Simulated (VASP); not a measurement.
# HfW2: the relaxed cell at several levels, part 2 of 3

Which functional gives the lattice of HfW2 as experiment finds it, and is a dearer one worth its cost? The start is a cell from a database of measured crystal structures.

VASP 6.6.1, plane waves and PAW; the level of theory is named at each step.

Still holding for the runs below: The k-mesh is coarse for a metal.

So far. Step 2 (Relaxation with PBEsol): It ends with forces that vanish by symmetry and a pressure of -0.02 GPa. The volume lies -2.4 % from that of the database's start, which holds the thermal and zero-point expansion of its experiment. The conventional cell has a = 7.520 Å.

## (3) Relaxation with LDA

This step: LDA; plane waves and PAW (Hf_pv, W) (VASP 6.6.1).

LDA, the lowest rung, knows the local density alone.

Input file INCAR:

```
SYSTEM = HfW2
PREC = Accurate
ENCUT = 520
EDIFF = 1E-06
NELM = 100
ISMEAR = -1
SIGMA = 0.05
LREAL = .FALSE.
ALGO = Normal
GGA = CA
NBANDS = 28
LASPH = .TRUE.
LORBIT = 11
LWAVE = .FALSE.
LCHARG = .FALSE.
KPAR = 2
IBRION = 2
NSW = 60
ISIF = 3
EDIFFG = -0.01
```

Input file POSCAR:

```
HfW2
1.0
    0.0000000000      3.7912500000      3.7912500000
    3.7912500000      0.0000000000      3.7912500000
    3.7912500000      3.7912500000      0.0000000000
Hf W
2 4
Direct
    0.0000000000      0.0000000000      0.0000000000
    0.2500000000      0.2500000000      0.2500000000
    0.6250000000      0.6250000000      0.6250000000
    0.1250000000      0.6250000000      0.6250000000
    0.6250000000      0.6250000000      0.1250000000
    0.6250000000      0.1250000000      0.6250000000
```

Input file KPOINTS:

```
Automatic mesh
0
Gamma
6 6 6
0 0 0
```

Potentials, in the order of the species: Hf_pv and W (PBE family, release 64).

The run is started by

```bash
> mpirun -np 2 vasp_std
```

The log of the run:

```text
[banner, memory and clock lines left out]
running    2 mpi-ranks, on    1 nodes
 distrk:  each k-point on    1 cores,    2 groups
 distr:  one band on    1 cores,    1 groups

 POSCAR found type information on POSCAR HfW
 POSCAR found :  2 types and       6 ions
 [... a notice as in an earlier step ...]

 LDA part: xc-table for (Slater(with rela. corr.)+CA(PZ))
 , standard interpolation
 POSCAR, INCAR and KPOINTS ok, starting setup
 FFT: planning ... GRIDC
 FFT: planning ... GRID_SOFT
 FFT: planning ... GRID
 WAVECAR not read
 entering main loop
       N       E                     dE             d eps       ncg     rms          rms(c)
DAV:   1     0.175853587085E+03    0.17585E+03   -0.21549E+04   896   0.144E+03
DAV:   2    -0.590004664433E+02   -0.23485E+03   -0.22619E+03   996   0.382E+02
DAV:   3    -0.822325920939E+02   -0.23232E+02   -0.21936E+02  1280   0.767E+01
DAV:   4    -0.830784764461E+02   -0.84588E+00   -0.83534E+00  1224   0.139E+01
DAV:   5    -0.830986298205E+02   -0.20153E-01   -0.20110E-01  1296   0.228E+00    0.868E+01
DAV:   6    -0.802668699817E+02    0.28318E+01   -0.23372E+00  1024   0.839E+00    0.498E+01
DAV:   7    -0.792236000309E+02    0.10433E+01   -0.35567E+00   988   0.102E+01    0.570E+00
DAV:   8    -0.792093396255E+02    0.14260E-01   -0.22262E-01  1232   0.230E+00    0.176E+00
DAV:   9    -0.792059554794E+02    0.33841E-02   -0.37514E-02  1240   0.797E-01    0.118E+00
DAV:  10    -0.792050767458E+02    0.87873E-03   -0.29061E-03  1208   0.310E-01    0.166E-01
DAV:  11    -0.792050880726E+02   -0.11327E-04   -0.24585E-04  1224   0.102E-01    0.215E-01
DAV:  12    -0.792050837919E+02    0.42807E-05   -0.23380E-05  1296   0.266E-02    0.618E-03
DAV:  13    -0.792050839423E+02   -0.15043E-06   -0.12871E-06   788   0.703E-03
   1 F= -.79205084E+02 E0= -.79190637E+02  d E =-.792051E+02
 curvature:   0.00 expect dE= 0.000E+00 dE for cont linesearch  0.000E+00
 trial: gam= 0.00000 g(F)=  0.227E-49 g(S)=  0.882E+00 ort = 0.000E+00 (trialstep = 0.100E+01)
 search vector abs. value=  0.882E+00
 bond charge predicted
       N       E                     dE             d eps       ncg     rms          rms(c)
DAV:   1    -0.805644339906E+02   -0.13594E+01   -0.79665E+01   896   0.584E+01    0.331E+01
DAV:   2    -0.788853891415E+02    0.16790E+01   -0.33706E+00   896   0.121E+01    0.995E+00
DAV:   3    -0.783144886237E+02    0.57090E+00   -0.11815E+00   964   0.648E+00    0.332E+00
DAV:   4    -0.782565555845E+02    0.57933E-01   -0.15643E-01  1164   0.255E+00    0.286E+00
DAV:   5    -0.782541381942E+02    0.24174E-02   -0.11495E-02  1192   0.553E-01    0.989E-01
DAV:   6    -0.782544193216E+02   -0.28113E-03   -0.94140E-03  1216   0.375E-01    0.254E-01
DAV:   7    -0.782538452661E+02    0.57406E-03   -0.35049E-03  1252   0.252E-01    0.694E-02
DAV:   8    -0.782538488624E+02   -0.35963E-05   -0.92732E-05  1088   0.551E-02    0.621E-02
DAV:   9    -0.782538482148E+02    0.64761E-06   -0.53658E-06  1140   0.129E-02
   2 F= -.78253848E+02 E0= -.78242522E+02  d E =0.951236E+00
[...]
3 F= -.79323079E+02 E0= -.79308638E+02  d E =-.117996E+00
 curvature:  -0.12 expect dE=-0.195E-03 dE for cont linesearch -0.195E-03
 ZBRENT: interpolating
 opt :   0.2617  next Energy=   -79.323267 (dE=-0.118E+00)
 bond charge predicted
       N       E                     dE             d eps       ncg     rms          rms(c)
DAV:   1    -0.793235117098E+02   -0.43194E-03   -0.73536E-03   916   0.543E-01    0.325E-01
DAV:   2    -0.793233576872E+02    0.15402E-03   -0.36005E-04   968   0.116E-01    0.888E-02
DAV:   3    -0.793233069814E+02    0.50706E-04   -0.99627E-05  1004   0.552E-02    0.352E-02
DAV:   4    -0.793232983057E+02    0.86757E-05   -0.21957E-05  1116   0.303E-02    0.208E-02
DAV:   5    -0.793232982534E+02    0.52284E-07   -0.10045E-06   592   0.549E-03
   4 F= -.79323298E+02 E0= -.79308861E+02  d E =-.118214E+00
 curvature:  -0.11 expect dE=-0.447E-05 dE for cont linesearch -0.447E-05
 trial: gam=-0.00670 g(F)=  0.309E-50 g(S)=  0.401E-04 ort = 0.594E-02 (trialstep = 0.852E+00)
 search vector abs. value=  0.192E-08
 reached required accuracy - stopping structural energy minimisation
```

Run time: 71 s. Hardware: 2 MPI ranks of Intel Xeon Platinum 8259CL at 2.50GHz (Skylake/Cascade Lake), shared host; peak memory 0.44 GiB; 2.2 min of CPU time.

OUTCAR, selected parts (step 3):

```text
 Found     16 irreducible k-points:

   NELECT =      44.0000    total number of electrons

 E-fermi :   6.0583

 k-point     1 :       0.0000    0.0000    0.0000
  band No.  band energies     occupation
    ...
     14       2.9193      2.00000
     15       3.4251      2.00000
     16       3.4251      2.00000
     17       5.5079      1.99997
     18       5.5079      1.99997
     19       6.2857      0.02094
     20       6.2857      0.02094
     21       6.2857      0.02094
     22       7.2801      0.00000
     23       7.2801      0.00000
    ...

 k-point     2 :       0.1667    0.0000    0.0000
  band No.  band energies     occupation
    ...
     17       5.4658      1.99999
     18       5.4658      1.99999
     19       5.6701      1.99915
     20       5.9966      1.54872
     21       5.9966      1.54872
     22       7.2270      0.00000
     23       7.3248      0.00000
     24       7.3248      0.00000
     25       7.8315      0.00000
     26       7.8315      0.00000
    ...

  Total       -0.0407545     -0.0407545     -0.0407545      0.0000000     -0.0000000     -0.0000000
  in kB       -0.6225743     -0.6225743     -0.6225743      0.0000000     -0.0000000     -0.0000000
  external PRESSURE =      -0.6225743 kB  Pullay stress =       0.0000000 kB

  energy-cutoff  :      520.00
  volume of cell :      104.88
      direct lattice vectors                 reciprocal lattice vectors
     0.000000000  3.743014799  3.743014799    -0.133582160  0.133582160  0.133582160
     3.743014799  0.000000000  3.743014799     0.133582160 -0.133582160  0.133582160
     3.743014799  3.743014799  0.000000000     0.133582160  0.133582160 -0.133582160

 POSITION                                       TOTAL-FORCE (eV/Angst)
 -----------------------------------------------------------------------------------
      0.00000      0.00000      0.00000        -0.000000     -0.000000      0.000000
      1.87151      1.87151      1.87151         0.000000      0.000000     -0.000000
      4.67877      4.67877      4.67877         0.000000      0.000000     -0.000000
      4.67877      2.80726      2.80726         0.000000      0.000000     -0.000000
      2.80726      2.80726      4.67877         0.000000      0.000000     -0.000000
      2.80726      4.67877      2.80726         0.000000      0.000000     -0.000000
 -----------------------------------------------------------------------------------
    total drift:                               -0.000000     -0.000000      0.000000

  FREE ENERGIE OF THE ION-ELECTRON SYSTEM (eV)
  ---------------------------------------------------
  free  energy   TOTEN  =       -79.3232982534 eV

  energy  without entropy=      -79.2944246009  energy(sigma->0) =      -79.30886143

 total charge
# of ion       s       p       d       tot
------------------------------------------
    1        0.339   6.526   1.544   8.410
    2        0.339   6.526   1.544   8.410
    3        0.735   0.679   4.343   5.757
    4        0.735   0.679   4.343   5.757
    5        0.735   0.679   4.343   5.757
    6        0.735   0.679   4.343   5.757
--------------------------------------------------
tot          3.616  15.770  20.460  39.846

[... 9 parts as in an earlier step ...]

[... 5 further parts left out ...]
```

The PAW data sets were made with PBE, though LDA sets exist; this is a small mismatch.

Relaxation path:

| step | energy less that of the first step (eV) | largest force (eV/Å) | pressure (GPa) | volume (Å³) |
| --- | --- | --- | --- | --- |
| 1 | 0.0000 | 0.0000 | -8.89 | 108.99 |
| 2 | 0.9512 | 0.0000 | 34.16 | 93.85 |
| 3 | -0.1180 | 0.0000 | -0.40 | 105.03 |
| 4 | -0.1182 | 0.0000 | -0.06 | 104.88 |

| conventional cell, symmetrised | before | after | change |
| --- | --- | --- | --- |
| a (Å) | 7.582 | 7.486 | -1.3 % |
| b (Å) | 7.582 | 7.486 | -1.3 % |
| c (Å) | 7.582 | 7.486 | -1.3 % |
| volume (Å³/atom) | 18.16 | 17.48 | -3.8 % |

The relaxed structure:

```
Hf W
1.0
     0.00000    3.74301    3.74301
     3.74301    0.00000    3.74301
     3.74301    3.74301    0.00000
Hf W
2 4
Direct
  0.00000 0.00000 0.00000
  0.25000 0.25000 0.25000
  0.62500 0.62500 0.62500
  0.12500 0.62500 0.62500
  0.62500 0.62500 0.12500
  0.62500 0.12500 0.62500
```

This step gave:

```
free energy (TOTEN)     : -79.3233 eV
energy at zero smearing : -79.3089 eV
Fermi energy            : 6.058 eV
pressure                : -0.06226 GPa
```

It ends at 17.48 Å³/atom, -3.8 % from the start, with -0.06 GPa left. The conventional cell has a = 7.486 Å.

## (4) Relaxation with PBE

This step: PBE; plane waves and PAW (Hf_pv, W) (VASP 6.6.1).

PBE, the usual starting point, adds the gradient of the density.

Changes to INCAR since step 3:

```diff
@@ -9,3 +9,3 @@
 ALGO = Normal
-GGA = CA
+GGA = PE
 NBANDS = 28
```

POSCAR is that of step 3.

KPOINTS is that of step 3.

The run is started by

```bash
> mpirun -np 2 vasp_std
```

The log of the run:

```text
[banner, memory and clock lines left out]
running    2 mpi-ranks, on    1 nodes
[...]
LDA part: xc-table for (Slater+PW92), standard interpolation
 POSCAR, INCAR and KPOINTS ok, starting setup
[...]
entering main loop
       N       E                     dE             d eps       ncg     rms          rms(c)
DAV:   1     0.182204088055E+03    0.18220E+03   -0.21575E+04   896   0.144E+03
DAV:   2    -0.522322938273E+02   -0.23444E+03   -0.22576E+03   996   0.382E+02
DAV:   3    -0.754607757039E+02   -0.23228E+02   -0.21938E+02  1288   0.767E+01
DAV:   4    -0.763023032856E+02   -0.84153E+00   -0.83117E+00  1224   0.138E+01
[...]
DAV:  11    -0.729473152971E+02   -0.17214E-04   -0.29158E-04  1260   0.107E-01    0.270E-01
DAV:  12    -0.729473154323E+02   -0.13519E-06   -0.42341E-05  1328   0.339E-02    0.480E-03
DAV:  13    -0.729473152827E+02    0.14959E-06   -0.19623E-06   824   0.869E-03
   1 F= -.72947315E+02 E0= -.72933471E+02  d E =-.729473E+02
[...]
DAV:   8    -0.729384491097E+02   -0.30522E-06   -0.16803E-06   728   0.686E-03
   2 F= -.72938449E+02 E0= -.72924628E+02  d E =0.886617E-02
 trial-energy change:    0.008866  1 .order    0.008598   -0.010243    0.027439
 step:   0.2635(harm=  0.2718)  dis= 0.00000  next Energy=   -72.948660 (dE=-0.134E-02)
[...]
N       E                     dE             d eps       ncg     rms          rms(c)
DAV:   1    -0.729623866088E+02   -0.23938E-01   -0.47484E-01   896   0.434E+00    0.250E+00
DAV:   2    -0.729523887315E+02    0.99979E-02   -0.23146E-02   920   0.903E-01    0.664E-01
DAV:   3    -0.729491741893E+02    0.32145E-02   -0.63454E-03   996   0.432E-01    0.279E-01
DAV:   4    -0.729486343672E+02    0.53982E-03   -0.15384E-03  1080   0.243E-01    0.181E-01
DAV:   5    -0.729486397897E+02   -0.54225E-05   -0.78049E-05  1220   0.448E-02    0.159E-01
DAV:   6    -0.729486467973E+02   -0.70076E-05   -0.71375E-05  1216   0.381E-02    0.376E-02
DAV:   7    -0.729486441187E+02    0.26786E-05   -0.22214E-05  1196   0.169E-02    0.986E-03
DAV:   8    -0.729486438944E+02    0.22437E-06   -0.74477E-07   608   0.489E-03
   3 F= -.72948644E+02 E0= -.72934803E+02  d E =-.132861E-02
[...]
reached required accuracy - stopping structural energy minimisation
```

Run time: 65 s. Hardware: 2 MPI ranks; peak memory 0.52 GiB.

Parts of OUTCAR (step 4):

```text
  Total        0.0016280      0.0016280      0.0016280      0.0000000      0.0000000      0.0000000
  in kB        0.0238336      0.0238336      0.0238336      0.0000000      0.0000000      0.0000000
  external PRESSURE =       0.0238336 kB  Pullay stress =       0.0000000 kB

 POSITION                                       TOTAL-FORCE (eV/Angst)
 -----------------------------------------------------------------------------------
      0.00000      0.00000      0.00000         0.000000      0.000000     -0.000000
      1.89824      1.89824      1.89824        -0.000000      0.000000      0.000000
      4.74561      4.74561      4.74561        -0.000000     -0.000000      0.000000
      4.74561      2.84736      2.84736        -0.000000     -0.000000      0.000000
      2.84736      2.84736      4.74561        -0.000000     -0.000000      0.000000
      2.84736      4.74561      2.84736        -0.000000     -0.000000      0.000000
 -----------------------------------------------------------------------------------
    total drift:                               -0.000000     -0.000000      0.000000

  FREE ENERGIE OF THE ION-ELECTRON SYSTEM (eV)
  ---------------------------------------------------
  free  energy   TOTEN  =       -72.9486438944 eV

  energy  without entropy=      -72.9209623218  energy(sigma->0) =      -72.93480311

[... 2 parts as in an earlier step ...]

[... 2 further parts left out ...]
[key lines of the parts left out:]
E-fermi :   5.9619
```

The steps of the relaxation:

| step | energy less that of the first step (eV) | largest force (eV/Å) | pressure (GPa) | volume (Å³) |
| --- | --- | --- | --- | --- |
| 1 | 0.0000 | 0.0000 | 0.96 | 108.99 |
| 2 | 0.0089 | 0.0000 | -2.53 | 110.71 |
| 3 | -0.0013 | 0.0000 | 0.00 | 109.44 |

| conventional cell, symmetrised | before | after | change |
| --- | --- | --- | --- |
| a (Å) | 7.582 | 7.593 | +0.1 % |
| b (Å) | 7.582 | 7.593 | +0.1 % |
| c (Å) | 7.582 | 7.593 | +0.1 % |
| volume (Å³/atom) | 18.16 | 18.24 | +0.4 % |

Final coordinates:

```cif
data_structure
_symmetry_space_group_name_H-M 'P 1'
_symmetry_Int_Tables_number 1
_cell_length_a 5.3690
_cell_length_b 5.3690
_cell_length_c 5.3690
_cell_angle_alpha 60.000
_cell_angle_beta 60.000
_cell_angle_gamma 60.000
_cell_volume 109.44
loop_
_atom_site_label
_atom_site_type_symbol
_atom_site_fract_x
_atom_site_fract_y
_atom_site_fract_z
_atom_site_occupancy
Hf1 Hf 0.00000 0.00000 0.00000 1
Hf2 Hf 0.25000 0.25000 0.25000 1
W3 W 0.62500 0.62500 0.62500 1
W4 W 0.12500 0.62500 0.62500 1
W5 W 0.62500 0.62500 0.12500 1
W6 W 0.62500 0.12500 0.62500 1
```

It ends at 18.24 Å³/atom, +0.4 % from the start, with 0.00 GPa left. The conventional cell has a = 7.593 Å.

## (5) Relaxation with r2SCAN

This step: r2SCAN; plane waves and PAW (Hf_pv, W) (VASP 6.6.1).

r2SCAN adds the kinetic-energy density, costs more than a GGA and is run with LASPH.

Changes to INCAR since step 4:

```diff
@@ -9,5 +9,5 @@
 ALGO = Normal
-GGA = PE
+METAGGA = R2SCAN
+LASPH = .TRUE.
 NBANDS = 28
-LASPH = .TRUE.
 LORBIT = 11
```

POSCAR is that of step 4.

KPOINTS is that of step 4.

The run is started by

```bash
> mpirun -np 2 vasp_std
```

The log of the run:

```text
[banner, memory and clock lines left out]
running    2 mpi-ranks, on    1 nodes
[...]
[... a notice as in an earlier step ...]

 LDA part: xc-table for (None), standard interpolation
 POSCAR, INCAR and KPOINTS ok, starting setup
[...]
entering main loop
       N       E                     dE             d eps       ncg     rms          rms(c)
DAV:   1    -0.331777275189E+02   -0.33178E+02   -0.22542E+04   896   0.151E+03
DAV:   2    -0.276583815170E+03   -0.24341E+03   -0.23403E+03   988   0.400E+02
DAV:   3    -0.302082406421E+03   -0.25499E+02   -0.24101E+02  1328   0.818E+01
DAV:   4    -0.302949168695E+03   -0.86676E+00   -0.85492E+00  1192   0.141E+01
[...]
DAV:  15    -0.297234205936E+03    0.12813E-05   -0.60196E-07   704   0.431E-03    0.116E-02
DAV:  16    -0.297234204676E+03    0.12599E-05   -0.16955E-06   840   0.464E-03    0.397E-03
DAV:  17    -0.297234204761E+03   -0.85127E-07   -0.18776E-07   640   0.308E-03
   1 F= -.29723420E+03 E0= -.29722161E+03  d E =-.297234E+03
[...]
2 F= -.29717336E+03 E0= -.29716118E+03  d E =0.608437E-01
 trial-energy change:    0.060844  1 .order    0.061988   -0.062950    0.186925
 step:   0.2572(harm=  0.2519)  dis= 0.00000  next Energy=  -297.242319 (dE=-0.811E-02)
[...]
N       E                     dE             d eps       ncg     rms          rms(c)
DAV:   1    -0.297302955667E+03   -0.12959E+00   -0.28474E+00   896   0.110E+01    0.708E+00
DAV:   2    -0.297264782710E+03    0.38173E-01   -0.16086E-01   904   0.246E+00    0.173E+00
DAV:   3    -0.297246970361E+03    0.17812E-01   -0.32456E-02   988   0.942E-01    0.876E-01
DAV:   4    -0.297242396559E+03    0.45738E-02   -0.11780E-02   988   0.673E-01    0.392E-01
DAV:   5    -0.297242460661E+03   -0.64102E-04   -0.85463E-04  1264   0.144E-01    0.399E-01
DAV:   6    -0.297242460414E+03    0.24718E-06   -0.54778E-04  1148   0.910E-02    0.613E-02
DAV:   7    -0.297242449089E+03    0.11325E-04   -0.11288E-04  1180   0.429E-02    0.463E-02
DAV:   8    -0.297242452495E+03   -0.34057E-05   -0.93217E-06  1296   0.141E-02    0.861E-03
DAV:   9    -0.297242453037E+03   -0.54260E-06   -0.27864E-07   584   0.316E-03
   3 F= -.29724245E+03 E0= -.29722994E+03  d E =-.824828E-02
[...]
reached required accuracy - stopping structural energy minimisation
```

Run time: 4.4 min. Hardware: 2 MPI ranks; peak memory 0.55 GiB; 8.3 min of CPU time.

OUTCAR, selected parts (step 5):

```text
  Total       -0.0145126     -0.0145126     -0.0145126      0.0000000      0.0000000      0.0000000
  in kB       -0.2154958     -0.2154958     -0.2154958      0.0000000      0.0000000      0.0000000
  external PRESSURE =      -0.2154958 kB  Pullay stress =       0.0000000 kB

 POSITION                                       TOTAL-FORCE (eV/Angst)
 -----------------------------------------------------------------------------------
      0.00000      0.00000      0.00000        -0.000000     -0.000000     -0.000000
      1.88929      1.88929      1.88929         0.000000      0.000000      0.000000
      4.72323      4.72323      4.72323         0.000000     -0.000000      0.000000
      4.72323      2.83394      2.83394         0.000000     -0.000000      0.000000
      2.83394      2.83394      4.72323         0.000000     -0.000000      0.000000
      2.83394      4.72323      2.83394         0.000000     -0.000000      0.000000
 -----------------------------------------------------------------------------------
    total drift:                               -0.000000     -0.000000      0.000000

  FREE ENERGIE OF THE ION-ELECTRON SYSTEM (eV)
  ---------------------------------------------------
  free  energy   TOTEN  =      -297.2424530372 eV

  energy  without entropy=     -297.2174215739  energy(sigma->0) =     -297.22993731

[... 2 parts as in an earlier step ...]

[... 2 further parts left out ...]
[key lines of the parts left out:]
E-fermi :   5.9311
```

(Continued in part 3 of 3.)

[Lines on the potential files, build, host, timing and source positions are cut from VASP's logs without a mark.]

[Logs are printed without paths, hosts, clocks, repeated set-up lines and the standing remarks that a program may print on its own settings, such as how far it seeks lower states.]

[Hosts, paths, dates, database ids (printed as entryN), source tags and the programs' standing remarks are cut or masked in the printed files.]

[A measured line is paired with the nearest computed mode of its activity, which favours agreement.]

[In band tables of VASP the shares of atoms and orbitals are scaled to a sum of 1 inside the atoms' spheres.]
